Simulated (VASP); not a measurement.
# CdBr2 (R-3m) in VASP: further runs

The runs below take CdBr2 through single point, with r2SCAN.

Program: VASP 6.6.1. These are calculated values, not measurements. Logs are shortened: lines on timing, memory, paths and dates and some standing lists are left out, and cuts for length are marked.

## (1) The cell of the first run

The structure is trigonal, space group R-3m (No. 166). Conventional cell: a = 3.981 Å, b = 3.981 Å, c = 18.848 Å, α = 90.00°, β = 90.00°, γ = 120.00°. Within 3.7 Å of Cd (site symmetry -3m) lie 6 Br at 2.78 Å. Br (site symmetry 3m) has 3 Cd at 2.78 Å within 3.7 Å.

## (2) Single point, r2SCAN

The input, POSCAR:

```
CdBr2
1.0
    1.9905408214      1.1492392790      6.2827939850
   -1.9905408214      1.1492392790      6.2827939850
    0.0000000000     -2.2984785581      6.2827939850
Cd Br
1 2
Direct
    0.0000000000      0.0000000000      0.0000000000
    0.2502477750      0.2502477750      0.2502477750
    0.7497522250      0.7497522250      0.7497522250
```

The input, INCAR.step1:

```
SYSTEM = CdBr2
PREC = Accurate
ENCUT = 520
ISMEAR = 0
SIGMA = 0.01
LREAL = .FALSE.
LASPH = .TRUE.
NELM = 100
NBANDS = 20
GGA = PE
ALGO = Normal
EDIFF = 1E-4
LWAVE = .TRUE.
LCHARG = .FALSE.
```

The input, INCAR.step2:

```
SYSTEM = CdBr2
PREC = Accurate
ENCUT = 520
EDIFF = 1E-6
ISMEAR = 0
SIGMA = 0.01
LREAL = .FALSE.
LASPH = .TRUE.
NELM = 100
ALGO = Normal
ISIF = 2
LWAVE = .FALSE.
LCHARG = .FALSE.
METAGGA = R2SCAN
LMIXTAU = .TRUE.
NBANDS = 20
ISTART = 1
```

The input, KPOINTS:

```
regular mesh
0
G
  6 6 6
  0 0 0
```

Potentials or basis: VASP PAW PBE potentials, release 64 (Cd, Br).

Command:

```sh
$ cat potpaw_PBE.64/Cd/POTCAR potpaw_PBE.64/Br/POTCAR > POTCAR
$ cp INCAR.step1 INCAR
$ mpirun -np 1 vasp_std > vasp.out
$ cp INCAR.step2 INCAR
$ mpirun -np 1 vasp_std > vasp.out
```

OUTCAR:

```text
SYSTEM = CdBr2
   PREC = Accurate
   ENCUT = 520
   EDIFF = 1E-6
   ISMEAR = 0
   LREAL = .FALSE.
   LASPH = .TRUE.
   NELM = 100
   ISIF = 2
   METAGGA = R2SCAN
   ISTART = 1

 ion  position               nearest neighbor table
   1  0.000  0.000  0.000-   3 2.78   2 2.78   3 2.78   3 2.78   2 2.78   2 2.78
   2  0.250  0.250  0.250-   1 2.78   1 2.78   1 2.78
   3  0.750  0.750  0.750-   1 2.78   1 2.78   1 2.78

  LATTYP: Found a trigonal (rhomboedric) cell.
 ALAT       =     6.6900301898
 COS(alpha) =     0.8229418112

  Lattice vectors:

 A1 = (   1.9905408214,   1.1492392790,   6.2827939850)
 A2 = (  -1.9905408214,   1.1492392790,   6.2827939850)
 A3 = (   0.0000000000,  -2.2984785581,   6.2827939850)

Analysis of symmetry for initial positions (statically):
=====================================================================
 Subroutine PRICEL returns:
 Original cell was already a primitive cell.

 Routine SETGRP: Setting up the symmetry group for a
 trigonal (rhombohedral) supercell.

 Subroutine GETGRP returns: Found 12 space group operations
 (whereof 12 operations were pure point group operations)
 out of a pool of 12 trial point group operations.

The static configuration has the point symmetry D_3d.

Analysis of symmetry for dynamics (positions and initial velocities):
=====================================================================
 Subroutine PRICEL returns:
 Original cell was already a primitive cell.

 Routine SETGRP: Setting up the symmetry group for a
 trigonal (rhombohedral) supercell.

 Subroutine GETGRP returns: Found 12 space group operations
 (whereof 12 operations were pure point group operations)
 out of a pool of 12 trial point group operations.

The dynamic configuration has the point symmetry D_3d.

 Subroutine INISYM returns: Found 12 space group operations
 (whereof 12 operations are pure point group operations),
 and found     1 'primitive' translations

----------------------------------------------------------------------------------------

                                     Primitive cell

  volume of cell :      86.2354

  direct lattice vectors                    reciprocal lattice vectors
     1.990540821  1.149239279  6.282793985     0.251188016  0.145023469  0.053054952
    -1.990540821  1.149239279  6.282793985    -0.251188016  0.145023469  0.053054952
     0.000000000 -2.298478558  6.282793985     0.000000000 -0.290046937  0.053054952

  length of vectors
     6.690030190  6.690030190  6.690030190     0.294859380  0.294859380  0.294859380

  position of ions in fractional coordinates (direct lattice)
     0.000000000  0.000000000  0.000000000
     0.250247775  0.250247775  0.250247775
     0.749752225  0.749752225  0.749752225

  ion indices of the primitive-cell ions
   primitive index   ion index
                 1           1
                 2           2
                 3           3

----------------------------------------------------------------------------------------

 KPOINTS: regular mesh

Automatic generation of k-mesh.
 Grid dimensions read from file:
 generate k-points for:    6    6    6

 Generating k-lattice:

  Cartesian coordinates                     Fractional coordinates (reciprocal lattice)
     0.041864669  0.024170578  0.008842492     0.166666667  0.000000000  0.000000000
    -0.041864669  0.024170578  0.008842492     0.000000000  0.166666667  0.000000000
     0.000000000 -0.048341156  0.008842492     0.000000000  0.000000000  0.166666667

  Length of vectors
     0.049143230  0.049143230  0.049143230

  Shift w.r.t. Gamma in fractional coordinates (k-lattice)
     0.000000000  0.000000000  0.000000000

 Subroutine IBZKPT returns following result:
 ===========================================

 Found     32 irreducible k-points:

 Following reciprocal coordinates:
            Coordinates               Weight
  0.000000  0.000000  0.000000      1.000000
  0.166667  0.000000  0.000000      6.000000
  0.333333  0.000000 -0.000000      6.000000
  0.500000  0.000000 -0.000000      3.000000
  0.166667  0.166667  0.000000      6.000000
  0.333333  0.166667  0.000000     12.000000
[... 16 lines left out ...]
  0.500000  0.500000  0.166667      6.000000
 -0.333333  0.500000  0.166667     12.000000
 [... further k-points ...]
   k-points           NKPTS =     32   k-points in BZ     NKDIM =     32   number of bands    NBANDS=     20
   number of dos      NEDOS =    301   number of ions     NIONS =      3
   total plane-waves  NPLWV = 125000
   dimension x,y,z NGX =    50 NGY =   50 NGZ =   50
   dimension x,y,z NGXF=   100 NGYF=  100 NGZF=  100
   ions per type =               1   2
   NGX,Y,Z   is equivalent  to a cutoff of  12.42, 12.42, 12.42 a.u.
   NGXF,Y,Z  is equivalent  to a cutoff of  24.85, 24.85, 24.85 a.u.
 SYSTEM =  CdBr2
   PREC   = accura    normal or accurate (medium, high low for compatibility)
   ISTART =      1    job   : 0-new  1-cont  2-samecut
   ICHARG =      0    charge: 1-file 2-atom 10-const
   ISPIN  =      1    spin polarized calculation?
   LNONCOLLINEAR =      F non collinear calculations
   LSORBIT =      F    spin-orbit coupling
   LASPH  =      T    aspherical Exc in radial PAW
   ENCUT  =  520.0 eV  38.22 Ry    6.18 a.u.  12.44 12.44 12.44*2*pi/ulx,y,z
   NELM   =    100;   NELMIN=  2; NELMDL=  0     # of ELM steps
   EDIFF  = 0.1E-05   stopping-criterion for ELM
   LREAL  =      F    real-space projection
   EDIFFG = 0.1E-04   stopping-criterion for IOM
   NSW    =      0    number of steps for IOM
   IBRION =     -1    ionic relax: 0-MD 1-quasi-New 2-CG
   NFREE  =      0    steps in history (QN), initial steepest desc. (CG)
   ISIF   =      2    stress and relaxation
   ISYM   =      2    0-nonsym 1-usesym 2-fastsym
   POTIM  = 0.5000    time-step for ionic-motion
   TEBEG  =    0.0;   TEEND  =   0.0 temperature during run
   PSTRESS=    0.0 pullay stress
   NELECT =      26.0000    total number of electrons
   NUPDOWN=      -1.0000    fix difference up-down
   EMIN   =  10.00;   EMAX   =-10.00  energy-range for DOS
   EFERMI =   0.00;   METHOD = LEGACY
   ISMEAR =     0;   SIGMA  =   0.01  broadening in eV -4-tet -1-fermi 0-gaus
   EFERMI_NEDOS =   21; number of points for ismear=-14 and -15
   IALGO  =     38    algorithm
   IMIX   =      4    mixing-type and parameters
     AMIX     =   0.40;   BMIX     =  1.00
     AMIX_MAG =   1.60;   BMIX_MAG =  1.00
  volume/ion in A,a.u.               =      28.75       193.98
  Fermi-wavevector in a.u.,A,eV,Ry     =   1.097752  2.074450 16.395817  1.205059
  Thomas-Fermi vector in A             =   2.234117
   LORBIT       =      0    0 simple, 1 ext, 2 COOP (PROOUT), +10 PAW based schemes
   METAGGA = R2SCAN    functional components
   LHFCALC =     F    Hartree Fock is set to
   AEXX    =    0.0000 exact exchange contribution
   IVDW    =     0    specifies the selected vdW correction
   LEPSILON=     F    determine dielectric tensor
   LRPA    =     F    only Hartree local field effects (RPA)
 non-spin polarized calculation
 Gauss-broadening in eV      SIGMA  =   0.01
  energy-cutoff  :      520.00
  volume of cell :       86.24
 maximum number of plane-waves:      2357
 NGX is ok and might be reduce to    50
   NGX = 25   NGY = 25   NGZ = 25

 number of electron      25.9999999 magnetization

 Free energy of the ion-electron system (eV)
  ---------------------------------------------------
  ext. energy  EPLUGINS =         0.00000000
  ---------------------------------------------------
  free energy    TOTEN  =       -49.77084088 eV

  energy without entropy =      -49.77084088  energy(sigma->0) =      -49.77084088

 E-fermi :  -0.4597     XC(G=0):  -9.2049

 val. band max:       -0.5159442910   @ k =  -0.1667   0.1667   0.0000
 cond. band min:       2.9111646036   @ k =   0.0000   0.0000   0.0000
 fundamental gap:      3.4271088946
 Fermi energy:        -0.4596709201

 k-point     1 :       0.0000    0.0000    0.0000
  band No.  band energies     occupation
      1     -14.8413      2.00000
      2     -14.2077      2.00000
      3      -7.7291      2.00000
      4      -7.7291      2.00000
      5      -7.5829      2.00000
      6      -7.4160      2.00000
[... 12 lines left out ...]
     19      10.8676      0.00000
     20      10.8676      0.00000

 k-point     2 :       0.1667    0.0000    0.0000
  band No.  band energies     occupation
      1     -14.7243      2.00000
      2     -14.2015      2.00000
      3      -7.6953      2.00000
      4      -7.6673      2.00000
      5      -7.5288      2.00000
      6      -7.4323      2.00000
[... 12 lines left out ...]
     19      10.6608      0.00000
     20      11.2452      0.00000

 k-point     3 :       0.3333    0.0000   -0.0000
  band No.  band energies     occupation
      1     -14.4657      2.00000
      2     -14.1965      2.00000
      3      -7.6617      2.00000
      4      -7.5912      2.00000
      5      -7.4551      2.00000
      6      -7.3821      2.00000
[... 12 lines left out ...]
     19       9.5998      0.00000
     20      10.8491      0.00000

 k-point     4 :       0.5000    0.0000   -0.0000
  band No.  band energies     occupation
      1     -14.2995      2.00000
      2     -14.2209      2.00000
      3      -7.6623      2.00000
      4      -7.5944      2.00000
      5      -7.4501      2.00000
      6      -7.3244      2.00000
[... 429 lines left out ...]
 k-point    23 :       0.5000    0.5000    0.1667
  band No.  band energies     occupation
      1     -14.3880      2.00000
      2     -14.2774      2.00000
      3      -7.6582      2.00000
      4      -7.5883      2.00000
      5      -7.4415      2.00000
      6      -7.3990      2.00000
[... 12 lines left out ...]
     19       9.8751      0.00000
     20      11.2235      0.00000

 k-point    24 :      -0.3333    0.5000    0.1667
  band No.  band energies     occupation
      1     -14.2705      2.00000
      2     -14.2496      2.00000
      3      -7.6190      2.00000
      4      -7.5421      2.00000
      5      -7.4290      2.00000
      6      -7.3814      2.00000
[... 12 lines left out ...]
     19      10.3430      0.00000
     20      11.7004      0.00000

 [... further k-points ...]

------------------------ aborting loop because EDIFF is reached ----------------------------------------

  FORCE on cell =-STRESS in cart. coord.  units (eV):
  Direction    XX          YY          ZZ          XY          YZ          ZX
  --------------------------------------------------------------------------------------
  -------------------------------------------------------------------------------------
  Total        0.6205794      0.6205794      0.5752173      0.0000000     -0.0000000      0.0000000
  in kB       11.5298136     11.5298136     10.6870273      0.0000000     -0.0000000      0.0000000
  external PRESSURE =      11.2488848 kB  Pullay stress =       0.0000000 kB

 VOLUME and BASIS-vectors are now :
 -----------------------------------------------------------------------------
  energy-cutoff  :      520.00
  volume of cell :       86.24
      direct lattice vectors                 reciprocal lattice vectors
     1.990540821  1.149239279  6.282793985     0.251188016  0.145023469  0.053054952
    -1.990540821  1.149239279  6.282793985    -0.251188016  0.145023469  0.053054952
     0.000000000 -2.298478558  6.282793985     0.000000000 -0.290046937  0.053054952

 POSITION                                       TOTAL-FORCE (eV/Angst)
 -----------------------------------------------------------------------------------
      0.00000      0.00000      0.00000         0.000000      0.000000      0.000000
      0.00000     -0.00000      4.71677         0.000000      0.000000     -0.025774
      0.00000     -0.00000     14.13162         0.000000     -0.000000      0.025774
 -----------------------------------------------------------------------------------
    total drift:                               -0.000000     -0.000000      0.000000

  FREE ENERGIE OF THE ION-ELECTRON SYSTEM (eV)
  ---------------------------------------------------
  free  energy   TOTEN  =       -49.7708408812 eV

  energy  without entropy=      -49.7708408812  energy(sigma->0) =      -49.77084088
```

It took 7.2 min on 1 thread of Intel Xeon Platinum 8259CL at 2.50GHz (Skylake/Cascade Lake), shared host; peak memory 0.41 GiB.

What came out:

```yaml
Free_energy: -49.7708 eV
Pressure: 1.1 GPa
Largest_force: 0.026 eV/Å
Band_gap_on_the_k_mesh: 3.43 eV (least direct gap 3.62 eV)
```

Forces on the atoms (eV/Å):
```
Cd   0.000  0.000  0.000
Br   0.000  0.000 -0.026
Br   0.000  0.000  0.026
```

Stress tensor (GPa, compression positive):
```
1.15 0.00 0.00
0.00 1.15 0.00
0.00 0.00 1.07
```

Caveat: the PAW data sets were made with another functional, which shifts forces and pressure a little.

## (3) Single point, r2SCAN

POSCAR is that of step 2.

The input, INCAR.step1:

```
PREC     = Accurate       # precision mode
ENCUT    = 520            # plane-wave cutoff, eV
ISMEAR   = 0              # smearing method
SIGMA    = 0.01           # smearing width, eV
LREAL    = False          # projectors in reciprocal space
LASPH    = True           # aspherical terms in the spheres
NELM     = 100            # most SCF steps
NBANDS   = 20             # bands
GGA      = PE             # functional
ALGO     = Normal         # electronic algorithm
EDIFF    = 1E-4           # SCF threshold, eV
LWAVE    = True           # write WAVECAR
LCHARG   = False          # write CHGCAR
```

The input, INCAR.step2:

```
PREC     = Accurate       # precision mode
ENCUT    = 520            # plane-wave cutoff, eV
EDIFF    = 1E-6           # SCF threshold, eV
ISMEAR   = 0              # smearing method
SIGMA    = 0.01           # smearing width, eV
LREAL    = False          # projectors in reciprocal space
LASPH    = True           # aspherical terms in the spheres
NELM     = 100            # most SCF steps
ALGO     = Normal         # electronic algorithm
ISIF     = 2              # what is computed and relaxed
LWAVE    = False          # write WAVECAR
LCHARG   = True           # write CHGCAR
METAGGA  = R2SCAN         # meta-GGA
LMIXTAU  = True         
LELF     = True           # ELF
LVHAR    = True         
NBANDS   = 20             # bands
ISTART   = 1
```

The input, KPOINTS:

```
Automatic mesh
0
Gamma
  6 6 6
```

Potentials or basis: VASP PAW PBE potentials, release 64 (Cd, Br).

Command:

```sh
$ cat potpaw_PBE.64/Cd/POTCAR potpaw_PBE.64/Br/POTCAR > POTCAR
$ cp INCAR.step1 INCAR
$ mpirun -np 1 vasp_std > vasp.out
$ cp INCAR.step2 INCAR
$ mpirun -np 1 vasp_std > vasp.out
```

OUTCAR:

```text
PREC = Accurate
   ENCUT = 520
   EDIFF = 1E-6
   ISMEAR = 0
   LREAL = False
   LASPH = True
   NELM = 100
   ISIF = 2
   METAGGA = R2SCAN
   ISTART = 1

 ion  position               nearest neighbor table
   1  0.000  0.000  0.000-   3 2.78   2 2.78   3 2.78   3 2.78   2 2.78   2 2.78
   2  0.250  0.250  0.250-   1 2.78   1 2.78   1 2.78
   3  0.750  0.750  0.750-   1 2.78   1 2.78   1 2.78

  LATTYP: Found a trigonal (rhomboedric) cell.
[... 748 lines left out ...]

  FORCE on cell =-STRESS in cart. coord.  units (eV):
  Direction    XX          YY          ZZ          XY          YZ          ZX
  --------------------------------------------------------------------------------------
  -------------------------------------------------------------------------------------
  Total        0.6205794      0.6205794      0.5752173      0.0000000     -0.0000000      0.0000000
  in kB       11.5298136     11.5298136     10.6870273      0.0000000     -0.0000000      0.0000000
  external PRESSURE =      11.2488848 kB  Pullay stress =       0.0000000 kB

 VOLUME and BASIS-vectors are now :
 -----------------------------------------------------------------------------
  energy-cutoff  :      520.00
  volume of cell :       86.24
      direct lattice vectors                 reciprocal lattice vectors
     1.990540821  1.149239279  6.282793985     0.251188016  0.145023469  0.053054952
    -1.990540821  1.149239279  6.282793985    -0.251188016  0.145023469  0.053054952
     0.000000000 -2.298478558  6.282793985     0.000000000 -0.290046937  0.053054952

 POSITION                                       TOTAL-FORCE (eV/Angst)
 -----------------------------------------------------------------------------------
      0.00000      0.00000      0.00000         0.000000      0.000000      0.000000
      0.00000     -0.00000      4.71677         0.000000      0.000000     -0.025774
      0.00000     -0.00000     14.13162         0.000000     -0.000000      0.025774
 -----------------------------------------------------------------------------------
    total drift:                               -0.000000     -0.000000      0.000000

  FREE ENERGIE OF THE ION-ELECTRON SYSTEM (eV)
  ---------------------------------------------------
  free  energy   TOTEN  =       -49.7708408812 eV

  energy  without entropy=      -49.7708408812  energy(sigma->0) =      -49.77084088
```

OUTCAR.step1:

```text
PREC = Accurate
   ENCUT = 520
   ISMEAR = 0
   LREAL = False
   LASPH = True
[... 778 lines left out ...]
      0.00000      0.00000      0.00000         0.000000      0.000000      0.000000
      0.00000     -0.00000      4.71677         0.000000      0.000000     -0.131262
      0.00000     -0.00000     14.13162         0.000000     -0.000000      0.131262
 -----------------------------------------------------------------------------------
    total drift:                               -0.000000     -0.000000      0.000000

  FREE ENERGIE OF THE ION-ELECTRON SYSTEM (eV)
  ---------------------------------------------------
  free  energy   TOTEN  =        -6.6026943326 eV

  energy  without entropy=       -6.6026943326  energy(sigma->0) =       -6.60269433
```

OSZICAR.step1:

```text
N       E                     dE             d eps       ncg     rms          rms(c)
DAV:   1     0.178576617102E+03    0.17858E+03   -0.12528E+04  1280   0.116E+03
DAV:   2     0.427266370932E+01   -0.17430E+03   -0.16810E+03  1484   0.272E+02
DAV:   3    -0.697896260658E+01   -0.11252E+02   -0.11209E+02  1520   0.697E+01
DAV:   4    -0.707224001583E+01   -0.93277E-01   -0.93252E-01  1440   0.659E+00
DAV:   5    -0.707285375349E+01   -0.61374E-03   -0.61372E-03  1536   0.531E-01    0.716E+00
DAV:   6    -0.663729990605E+01    0.43555E+00   -0.72737E-01  1328   0.962E+00    0.586E+00
DAV:   7    -0.660339373655E+01    0.33906E-01   -0.27554E-01  1400   0.347E+00    0.247E+00
DAV:   8    -0.660301357398E+01    0.38016E-03   -0.40445E-02  1328   0.225E+00    0.347E-01
DAV:   9    -0.660262455628E+01    0.38902E-03   -0.44974E-03  1416   0.819E-01    0.155E-01
DAV:  10    -0.660269433256E+01   -0.69776E-04   -0.46181E-04  1388   0.197E-01
   1 F= -.66026943E+01 E0= -.66026943E+01  d E =-.903887E-39
```

Wall time 7.3 min (1 thread of Intel Xeon Platinum 8259CL at 2.50GHz (Skylake/Cascade Lake), shared host); peak memory 0.4 GiB.

What came out:

```
Free energy            : -49.7708 eV
Pressure               : 1.1 GPa
Largest force          : 0.026 eV/Å
Band gap on the k mesh : 3.43 eV (least direct gap 3.62 eV)
```

Forces on the atoms (eV/Å):
```
Cd   0.000  0.000  0.000
Br   0.000  0.000 -0.026
Br   0.000  0.000  0.026
```

Stress tensor (GPa, compression positive):
```
1.15 0.00 0.00
0.00 1.15 0.00
0.00 0.00 1.07
```

Levels at points of the mesh, in eV from the valence-band top:
```csv
k point,band 9,band 10,band 11,band 12,band 13,band 14,band 15,band 16,band 17,band 18
"(0.00, 0.00, 0.00)",-0.47,-0.47,-0.19,-0.19,-0.19,3.43,5.96,8.66,8.66,10.81
"(0.50, 0.00, 0.00)",-2.78,-1.67,-1.37,-0.82,-0.40,4.60,7.07,8.77,9.27,9.74
"(0.50, 0.50, 0.00)",-3.08,-1.57,-1.30,-0.11,-0.04,3.94,6.30,8.21,9.01,9.39
"(0.50, 0.50, 0.50)",-1.48,-0.61,-0.61,-0.06,-0.06,4.65,6.03,8.92,8.92,10.44
```

Caveat: the PAW data sets were made with another functional, which shifts forces and pressure a little. r2SCAN opens gaps a little over a GGA but as a rule still falls short of measured ones.
